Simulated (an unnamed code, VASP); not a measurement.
## Cross-check of ZrS2 between VASP and the unnamed code

Aim: how closely do two programs agree when they are given the same cell, functional and k mesh?

Main program and level: unnamed code; plane waves, with VASP 6.6.1 beside it; band structure at PBE and single point at PBE.

## (1) The starting structure

The structure is trigonal, space group P-3m1 (No. 164). The conventional cell has a = 3.630 Å, b = 3.630 Å, c = 5.850 Å, α = 90.00°, β = 90.00°, γ = 120.00°. Nearest to Zr lie 6 S at 2.56 Å. Nearest to S lie 3 Zr at 2.56 Å. Farther neighbours and most contacts between anions are not listed.

## (2) the unnamed code: band structure, PBE

The unnamed code runs on its default PAW (the set named soft_2) files.

Levels along a path test the potential and the projectors away from the mesh points.

input.yaml

```yaml
crystal:
  lattice:
    - [3.6299990406, 0.0, 0.0]
    - [-1.8149995203, 3.1436713848, 0.0]
    - [0.0, 0.0, 5.85]
  atoms:
    - { symbol: Zr, position: [0.0, 0.0, 0.0] }
    - { symbol: S, position: [0.6666666667, 0.3333333333, 0.7494213468] }
    - { symbol: S, position: [0.3333333333, 0.6666666667, 0.2505786532] }
hamiltonian:
  xc: pbe
  pseudopotentials: { kind: paw }
kpoints:
  mp_grid: { grid: [6, 6, 4] }
  band_path:
    path:
      - [0.0, 0.0, 0.0]
      - [0.13636, 0.0, 0.0]
      - [0.31818, 0.0, 0.0]
      - [0.5, 0.0, 0.0]
      - [0.4697, 0.06061, 0.0]
      - [0.40909, 0.18182, 0.0]
      - [0.34848, 0.30303, 0.0]
      - [0.30303, 0.30303, 0.0]
      - [0.18182, 0.18182, 0.0]
      - [0.06061, 0.06061, 0.0]
      - [0.0303, 0.0303, 0.0]
      - [0.0, 0.0, 0.0]
      - [0.0, 0.0, 0.18182]
      - [0.0, 0.0, 0.36364]
      - [0.0, 0.0, 0.5]
      - [0.13636, 0.0, 0.5]
      - [0.31818, 0.0, 0.5]
      - [0.5, 0.0, 0.5]
      - [0.4697, 0.06061, 0.5]
      - [0.40909, 0.18182, 0.5]
      - [0.34848, 0.30303, 0.5]
      - [0.30303, 0.30303, 0.5]
      - [0.18182, 0.18182, 0.5]
      - [0.06061, 0.06061, 0.5]
      - [0.5, 0.0, 0.5]
      - [0.5, 0.0, 0.31818]
      - [0.5, 0.0, 0.13636]
      - [0.5, 0.0, 0.0]
      - [0.33333, 0.33333, 0.13636]
      - [0.33333, 0.33333, 0.31818]
      - [0.33333, 0.33333, 0.5]
    npoints: 1
scf:
  occupations: { method: gaussian, width: 0.01 }
  n_extra_bands: 7
output:
  forces: true
  stress: true
  eigenvalues: true
```

Run with:

```sh
> dft run input.yaml --threads 2 --pin off --max-ram 4608MiB --backend cpu --events-out ev --progress --plain --runs-dir out
```

Numbers of over 12 decimals in the logs are rounded to 6 here.

The log of the run:

```text
scf.n_extra_bands = 7 over 12 filled bands (N_el = 24.0): the run solves 19 bands
Engine: dft, aarch64-unknown-linux-gnu
Pseudopotentials: kind: paw
Pseudopotential: Zr, paw, valence charge 12, recommended cutoff 420 eV (normal), Zr.paw
Pseudopotential: S, paw, valence charge 6, recommended cutoff 420 eV (normal), S.paw
Functional definition: PBE
  parameter kappa = 0.804
  parameter beta = 0.066725
  exchange = pbe_x(kappa = kappa, mu = beta*pi^2/3)
  correlation = pbe_c(beta = beta)
Crystal: 3 atoms, lattice volume = 66.757 Å³
Basis set: ecut = 420 eV, 1303 PW (Γ), exchange–correlation on 50×50×80 points (8 copies of the dense FFT grid, shifted against one another)
Bands: 19, of which v1, the nominal top of the filled ones, is band 12 counted from 1 (11 counted from 0)
Symmetry: 12 space group operations
Space group: P-3m1 (ITA 164), of the structure as read, at distance tolerance 4.1e-5 Å
k-points: 24 of 144
Non-local potential: Zr, projectors of the file, l = 0: 3, l = 1: 2, l = 2: 2, l = 3: 2
Non-local potential: S, projectors of the file, l = 0: 2, l = 1: 2, l = 2: 2
PAW form: soft (Blöchl's): semilocal exchange-correlation on the pseudo side does not see the compensation charge
PAW one-centre angular grid: Zr, 590 points (default); XC on 64 Gauss nodes
PAW one-centre angular grid: S, 110 points (default); XC on 64 Gauss nodes
Initial density: superposition of atomic densities (neutral atoms: chi_scale 0, normalization atom), corrected by the library's trained network
Initial wavefunctions: pseudopotential atomic-orbital guess
Functional: x = pbe(κ = 0.804, μ = 0.219515), c = pbe(β = 0.066725)
SCF iter   1: F=—  HF=-5992.588786 eV  |F-HF|=—  |Δ(HF+E_count)|=         —  Δρ=1.27e-3  dr2=1.37e-3  ethr=1.77e-3  ⟨swp⟩=6.2  Hψ=2540  notcnv=0
preconditioner: auto → Resta (q_TF=auto, 2.301 Å⁻¹)  ε∞=4.6  [insulator: Δε(μ)=0.779 eV  Ē_g=9.527 eV  σ=0.010 eV  W_gap=1.00  n_scr=22 (ndim 8)  ℏωp=18.2 eV  f_vac=0.013  D(μ)=0.00/eV (n_scr^D=0)  ε∞_Penn≈4.6]
SCF iter   2: F=—  HF=-5992.587860 eV  |F-HF|=—  |Δ(HF+E_count)|=   9.26e-4  Δρ=6.68e-4  dr2=3.39e-4  ethr=5.69e-6  ⟨swp⟩=2.3  Hψ=1034  notcnv=0  defer=44
SCF iter   3: F=—  HF=-5992.588047 eV  |F-HF|=—  |Δ(HF+E_count)|=   1.87e-4  Δρ=1.58e-4  dr2=3.24e-5  ethr=1.41e-6  ⟨swp⟩=2.0  Hψ=685  notcnv=0  defer=44
SCF iter   4: F=—  HF=-5992.588137 eV  |F-HF|=—  |Δ(HF+E_count)|=   9.03e-5  Δρ=1.04e-4  dr2=2.00e-5  ethr=1.35e-7  ⟨swp⟩=2.0  Hψ=557  notcnv=0  defer=44
SCF iter   5: F=—  HF=-5992.588136 eV  |F-HF|=—  |Δ(HF+E_count)|=   1.09e-6  Δρ=6.79e-5  dr2=8.43e-6  ethr=8.33e-8  ⟨swp⟩=1.0  Hψ=412  notcnv=0  defer=44
SCF iter   6: F=—  HF=-5992.588135 eV  |F-HF|=—  |Δ(HF+E_count)|=   9.59e-7  Δρ=3.17e-5  dr2=1.80e-6  ethr=3.51e-8  ⟨swp⟩=1.0  Hψ=412  notcnv=0  defer=44
SCF iter   7: F=-5992.588135 eV  HF=-5992.588135 eV  |F-HF|=3.53e-9  |Δ(HF+E_count)|=   2.87e-7  Δρ=2.44e-6  dr2=8.93e-9  ethr=4.17e-10  ⟨swp⟩=8.0  Hψ=2230  notcnv=0
SCF 1 converged in 7 iterations: F = -5992.588135 eV  dr2 = 8.93e-9
  greatest PAW one-centre occupation: 0.995 electrons in one spin orbital (limit 2), on the Zr atom at site 0 (counted from 0), in its partial waves of l = 0
NSCF: frozen V_eff on 31 k-points
SCF converged after 7 iterations
Free energy (F): -5992.588135 eV
Harris-Foulkes:  -5992.588135 eV  (|F-HF|=3.53e-9)
Internal energy: -5992.588135 eV  (E = F + TS)
E sigma→0 (E₀):  -5992.588135 eV
Fermi energy:    7.770804 eV
--- Per-component energies (eV) ---
  E_band       = -158.849504
  E_kinetic    = 547.558201
  E_local      = -1272.879644  (includes V_loc(G=0)·N_el)
  E_nonlocal   = 134.660195
  E_hartree    = 444.241989
  E_xc         = -357.204868
  E_vxc        = -367.425516  (∫ρ·V_xc dr)
  E_paw        = -4153.871417  (= ΣΔE_a)
  E_vpaw       = -89.243888  (= ΣTr[D̂ρ^β])
  E_aug_tail   = 0.000027  (compensation charges beyond the density's cutoff)
  E_ewald      = -1335.092618
  E_smearing   = -0.000000  (= −TS)
  E_closure    = -0.000000  (closes the sum)
  Σ components = -5992.588135   (vs F -5992.588135, Δ=0.00e0)
--- Forces (eV/Å), atoms counted from 1 ---
  atom   1  Zr    -0.00000000     0.00000000     0.00000000
  atom   2  S      0.00000000     0.00000000     0.01332531
  atom   3  S      0.00000000    -0.00000000    -0.01332531
  max |Σ_I F_I| component: 9.25e-18 eV/Å
--- Stress (GPa, compression-positive) ---
        2.957853      -0.000000       0.000000
       -0.000000       2.957853      -0.000000
        0.000000      -0.000000       1.961948
  P = ⅓ Tr σ = 2.6259 GPa (26.259 kbar)
--- Band table (eV; the first three rows and the last of 24) ---
  k-point 0: bands = [... 8 lower, 4.5780, 7.2814, 7.2814, 7.3839, 8.9255, 8.9255, 9.5966, 12.1958, ... 3 higher]
  k-point 1: bands = [... 8 lower, 4.6006, 6.4720, 7.2003, 7.2003, 8.9058, 8.9058, 9.8883, 12.4031, ... 3 higher]
  k-point 2: bands = [... 8 lower, 4.6242, 5.4340, 7.1215, 7.1215, 8.8856, 8.8856, 10.0275, 12.6264, ... 3 higher]
  k-point 23: bands = [... 8 lower, 4.2613, 5.2480, 5.4860, 5.4860, 9.7490, 10.1878, 10.1878, 13.0341, ... 3 higher]
```

Elapsed: 2.7 s, on 2 threads of Arm Neoverse N1, shared host; peak memory 0.31 GiB; 4.8 s of CPU time.

Reading the cycles: dr2 is the Hartree energy of the density residual (eV), the measure of convergence; HF is the Harris–Foulkes estimate of the energy, which meets the free energy F at convergence.

## (3) VASP: band structure, PBE

The same cell, functional, mesh and smearing now go to VASP, with its own data sets and cutoff.

Lines of VASP's logs that name or quote its potential files are left out.

INCAR

```
SYSTEM = ZrS2
PREC = Accurate
ENCUT = 370
EDIFF = 1E-08
NELM = 100
ISMEAR = 0
SIGMA = 0.01
LREAL = .FALSE.
ALGO = Normal
GGA = PE
NBANDS = 18
LASPH = .TRUE.
LORBIT = 11
LWAVE = .TRUE.
LCHARG = .FALSE.
KPAR = 8
```

POSCAR

```
ZrS2
1.0
    3.6299990406      0.0000000000      0.0000000000
   -1.8149995203      3.1436713848      0.0000000000
    0.0000000000      0.0000000000      5.8500000000
Zr S
1 2
Direct
    0.0000000000      0.0000000000      0.0000000000
    0.6666666667      0.3333333333      0.7494213468
    0.3333333333      0.6666666667      0.2505786532
```

KPOINTS

```
Automatic mesh
0
Gamma
6 6 4
0 0 0
```

KPOINTS_OPT

```
Line mode
12
Line-mode
Reciprocal
  0.00000000   0.00000000   0.00000000 GAMMA
  0.50000000   0.00000000   0.00000000 M

  0.50000000   0.00000000   0.00000000 M
  0.33333333   0.33333333   0.00000000 K

  0.33333333   0.33333333   0.00000000 K
  0.00000000   0.00000000   0.00000000 GAMMA

  0.00000000   0.00000000   0.00000000 GAMMA
  0.00000000   0.00000000   0.50000000 A

  0.00000000   0.00000000   0.50000000 A
  0.50000000   0.00000000   0.50000000 L

  0.50000000   0.00000000   0.50000000 L
  0.33333333   0.33333333   0.50000000 H

  0.33333333   0.33333333   0.50000000 H
  0.00000000   0.00000000   0.50000000 A

  0.50000000   0.00000000   0.50000000 L
  0.50000000   0.00000000   0.00000000 M

  0.33333333   0.33333333   0.00000000 K
  0.33333333   0.33333333   0.50000000 H
```

Potentials, in the order of the species: Zr_sv_GW and S_GW (PBE family, release 64).

Run with:

```sh
> mpirun -np 8 vasp_std
```

The log of the run:

```text
[banner, memory and clock lines left out]
running    8 mpi-ranks, on    1 nodes
 distrk:  each k-point on    1 cores,    8 groups
 distr:  one band on    1 cores,    1 groups

 POSCAR found type information on POSCAR ZrS
 POSCAR found :  2 types and       3 ions
|                                                                             |
|           W    W    AA    RRRRR   N    N  II  N    N   GGGG   !!!           |
|           W    W   A  A   R    R  NN   N  II  NN   N  G    G  !!!           |
|           W    W  A    A  R    R  N N  N  II  N N  N  G       !!!           |
|           W WW W  AAAAAA  RRRRR   N  N N  II  N  N N  G  GGG   !            |
|           WW  WW  A    A  R   R   N   NN  II  N   NN  G    G                |
|           W    W  A    A  R    R  N    N  II  N    N   GGGG   !!!           |
|                                                                             |
|     For optimal performance we recommend to set                             |
|       NCORE = 2 up to number-of-cores-per-socket                            |
|     NCORE specifies how many cores store one orbital (NPAR=cpu/NCORE).      |
|     This setting can greatly improve the performance of VASP for DFT.       |
|     The default, NCORE=1 might be grossly inefficient on modern             |
|     multi-core architectures or massively parallel machines. Do your        |
|     Unfortunately you need to use the default for GW and RPA                |
|     calculations (for HF NCORE is supported but not extensively tested      |
|     yet).                                                                   |
|                                                                             |

 LDA part: xc-table for (Slater+PW92), standard interpolation
 POSCAR, INCAR and KPOINTS ok, starting setup
 FFT: planning ... GRIDC
 FFT: planning ... GRID_SOFT
 FFT: planning ... GRID
 WAVECAR not read
 entering main loop
       N       E                     dE             d eps       ncg     rms          rms(c)
DAV:   1     0.137362268944E+03    0.13736E+03   -0.98323E+03   864   0.950E+02
DAV:   2    -0.152966683427E+02   -0.15266E+03   -0.14975E+03  1354   0.278E+02
DAV:   3    -0.262248426870E+02   -0.10928E+02   -0.10900E+02  1144   0.734E+01
DAV:   4    -0.265589409059E+02   -0.33410E+00   -0.33395E+00  1468   0.147E+01
DAV:   5    -0.265622016360E+02   -0.32607E-02   -0.32605E-02  1202   0.122E+00    0.748E+00
DAV:   6    -0.232131737815E+02    0.33490E+01   -0.10248E+01  1146   0.170E+01    0.280E+00
DAV:   7    -0.231242648717E+02    0.88909E-01   -0.97880E-01  1106   0.603E+00    0.161E+00
DAV:   8    -0.231121547806E+02    0.12110E-01   -0.12817E-01  1272   0.226E+00    0.553E-01
DAV:   9    -0.231143446980E+02   -0.21899E-02   -0.22305E-02  1180   0.972E-01    0.172E-01
DAV:  10    -0.231141215183E+02    0.22318E-03   -0.51691E-03  1330   0.431E-01    0.655E-02
DAV:  11    -0.231140703609E+02    0.51157E-04   -0.88247E-04  1212   0.185E-01    0.201E-02
DAV:  12    -0.231140683218E+02    0.20391E-05   -0.10576E-04  1100   0.645E-02    0.616E-03
DAV:  13    -0.231140706549E+02   -0.23331E-05   -0.11001E-05  1304   0.214E-02    0.384E-03
DAV:  14    -0.231140701013E+02    0.55358E-06   -0.40757E-06  1184   0.116E-02    0.537E-04
DAV:  15    -0.231140701744E+02   -0.73072E-07   -0.28078E-07  1194   0.389E-03    0.184E-04
DAV:  16    -0.231140701897E+02   -0.15278E-07   -0.20516E-08  1080   0.104E-03    0.780E-05
DAV:  17    -0.231140701892E+02    0.47703E-09   -0.21665E-09   594   0.338E-04
   1 F= -.23114070E+02 E0= -.23114070E+02  d E =-.105883-165
 Start KPOINTS_OPT (optional k-point list driver)
k-point batch [1-24\108]
       N       E                     dE             ncg
DAV:   1    -0.137966654279E+04   -0.13702E+05      864
DAV:   2    -0.499090186384E+04   -0.36112E+04     1292
DAV:   3    -0.524582465654E+04   -0.25492E+03     1182
DAV:   4    -0.525425476482E+04   -0.84301E+01     1414
DAV:   5    -0.525433587411E+04   -0.81109E-01     1252
DAV:   6    -0.525433873092E+04   -0.28568E-02     1414
DAV:   7    -0.525433875709E+04   -0.26164E-04     1252
DAV:   8    -0.525433875800E+04   -0.91576E-06     1390
DAV:   9    -0.525433875801E+04   -0.88585E-08     1108
[...]
k-point batch [97-108\108]
       N       E                     dE             ncg
DAV:   1     0.795668322632E+04   -0.10121E+05      432
DAV:   2     0.623000765542E+04   -0.17267E+04      630
DAV:   3     0.611172899935E+04   -0.11828E+03      600
DAV:   4     0.610759798968E+04   -0.41310E+01      662
DAV:   5     0.610755248847E+04   -0.45501E-01      612
DAV:   6     0.610755090117E+04   -0.15873E-02      688
DAV:   7     0.610755088934E+04   -0.11836E-04      600
DAV:   8     0.610755088897E+04   -0.37015E-06      688
DAV:   9     0.610755088896E+04   -0.32805E-08      506
 writing wavefunctions
```

OUTCAR, selected parts (step 3):

```text
ion  position               nearest neighbor table
   1  0.000  0.000  0.000-
   2  0.667  0.333  0.749-
   3  0.333  0.667  0.251-

  LATTYP: Found a hexagonal cell.
 ALAT       =     3.6299990406
 C/A-ratio  =     1.6115706739

 Subroutine GETGRP returns: Found 12 space group operations
 (whereof 12 operations were pure point group operations)

The static configuration has the point symmetry D_3d.

 Found     24 irreducible k-points:

   k-points           NKPTS =     24   k-points in BZ     NKDIM =     24   number of bands    NBANDS=     18

   dimension x,y,z NGX =    24 NGY =   24 NGZ =   40
   dimension x,y,z NGXF=    48 NGYF=   48 NGZF=   80

   ENCUT  =  370.0 eV  27.19 Ry    5.21 a.u.   5.69  5.69  9.18*2*pi/ulx,y,z

   NELECT =      24.0000    total number of electrons

 k-points in reciprocal lattice and weights: Automatic mesh
   0.00000000  0.00000000  0.00000000       0.007
   0.16666667  0.00000000  0.00000000       0.042
   0.33333333  0.00000000  0.00000000       0.042
   0.50000000  0.00000000  0.00000000       0.021
   0.16666667  0.16666667  0.00000000       0.042
   0.33333333  0.16666667  0.00000000       0.083
   0.33333333  0.33333333  0.00000000       0.014
   0.00000000  0.00000000  0.25000000       0.014
   0.16666667  0.00000000  0.25000000       0.042
[...]
0.33333333  0.16666667  0.50000000       0.083
   0.33333333  0.33333333  0.50000000       0.014

 average (electrostatic) potential at core
       1-102.9272       2 -88.9648       3 -88.9648

 E-fermi :   5.0747

 k-point     1 :       0.0000    0.0000    0.0000
  band No.  band energies     occupation
    ...
      8       2.0768      2.00000
      9       2.0768      2.00000
     10       4.7790      2.00000
     11       4.7790      2.00000
     12       4.8818      2.00000
     13       6.4255      0.00000
     14       6.4255      0.00000
     15       7.0970      0.00000
     16       9.6952      0.00000
     17       9.6952      0.00000
    ...

 k-point     2 :       0.1667    0.0000    0.0000
  band No.  band energies     occupation
    ...
      8       1.8375      2.00000
      9       2.2323      2.00000
     10       3.2863      2.00000
     11       4.1610      2.00000
     12       4.7641      2.00000
     13       6.4181      0.00000
     14       7.1434      0.00000
     15       7.4375      0.00000
     16       9.4498      0.00000
     17       9.7181      0.00000
    ...

 k-point     3 :       0.3333    0.0000    0.0000
  band No.  band energies     occupation
    ...
      8       1.6590      2.00000
      9       2.0202      2.00000
     10       2.3958      2.00000
     11       3.6615      2.00000
     12       3.7404      2.00000
     13       6.0398      0.00000
     14       7.8796      0.00000
     15       8.1970      0.00000
     16      10.2305      0.00000
     17      10.3319      0.00000
    ...

  Total        1.2152355      1.2152355      0.7966077     -0.0000000      0.0000000     -0.0000000
  in kB       29.1656396     29.1656396     19.1185777     -0.0000000      0.0000000     -0.0000000
  external PRESSURE =      25.8166190 kB  Pullay stress =       0.0000000 kB

  energy-cutoff  :      370.00
  volume of cell :       66.76
      direct lattice vectors                 reciprocal lattice vectors
     3.629999041  0.000000000  0.000000000     0.275482166  0.159049703  0.000000000
    -1.814999520  3.143671385  0.000000000     0.000000000  0.318099406  0.000000000
     0.000000000  0.000000000  5.850000000     0.000000000  0.000000000  0.170940171

 POSITION                                       TOTAL-FORCE (eV/Angst)
 -----------------------------------------------------------------------------------
      0.00000      0.00000      0.00000         0.000000      0.000000      0.000000
      1.81500      1.04789      4.38411         0.000000     -0.000000      0.006840
     -0.00000      2.09578      1.46589        -0.000000      0.000000     -0.006840
 -----------------------------------------------------------------------------------
    total drift:                               -0.000000      0.000000      0.000000

  FREE ENERGIE OF THE ION-ELECTRON SYSTEM (eV)
  ---------------------------------------------------
  free  energy   TOTEN  =       -23.1140701892 eV

  energy  without entropy=      -23.1140701892  energy(sigma->0) =      -23.11407019

 total charge
# of ion       s       p       d       f       tot
--------------------------------------------------
    1        2.415   5.779   0.991   0.018   9.204
    2        1.333   2.379   0.029   0.000   3.742
    3        1.333   2.379   0.029   0.000   3.742
--------------------------------------------------
tot          5.080  10.538   1.050   0.018  16.687

[... 3 further parts left out ...]
```

The run ends at a pressure of 2.58 GPa, with forces up to 0.0068 eV/Å.

(Part 1 of 2 ends here.)

[Lines on the potential files, build, host, timing and source positions are cut from VASP's logs without a mark.]

[Logs are printed without paths, hosts, clocks, repeated set-up lines and the standing remarks that a program may print on its own settings, such as how far it seeks lower states.]

[Hosts, paths, dates, database ids (printed as entryN), source tags and the programs' standing remarks are cut or masked in the printed files.]
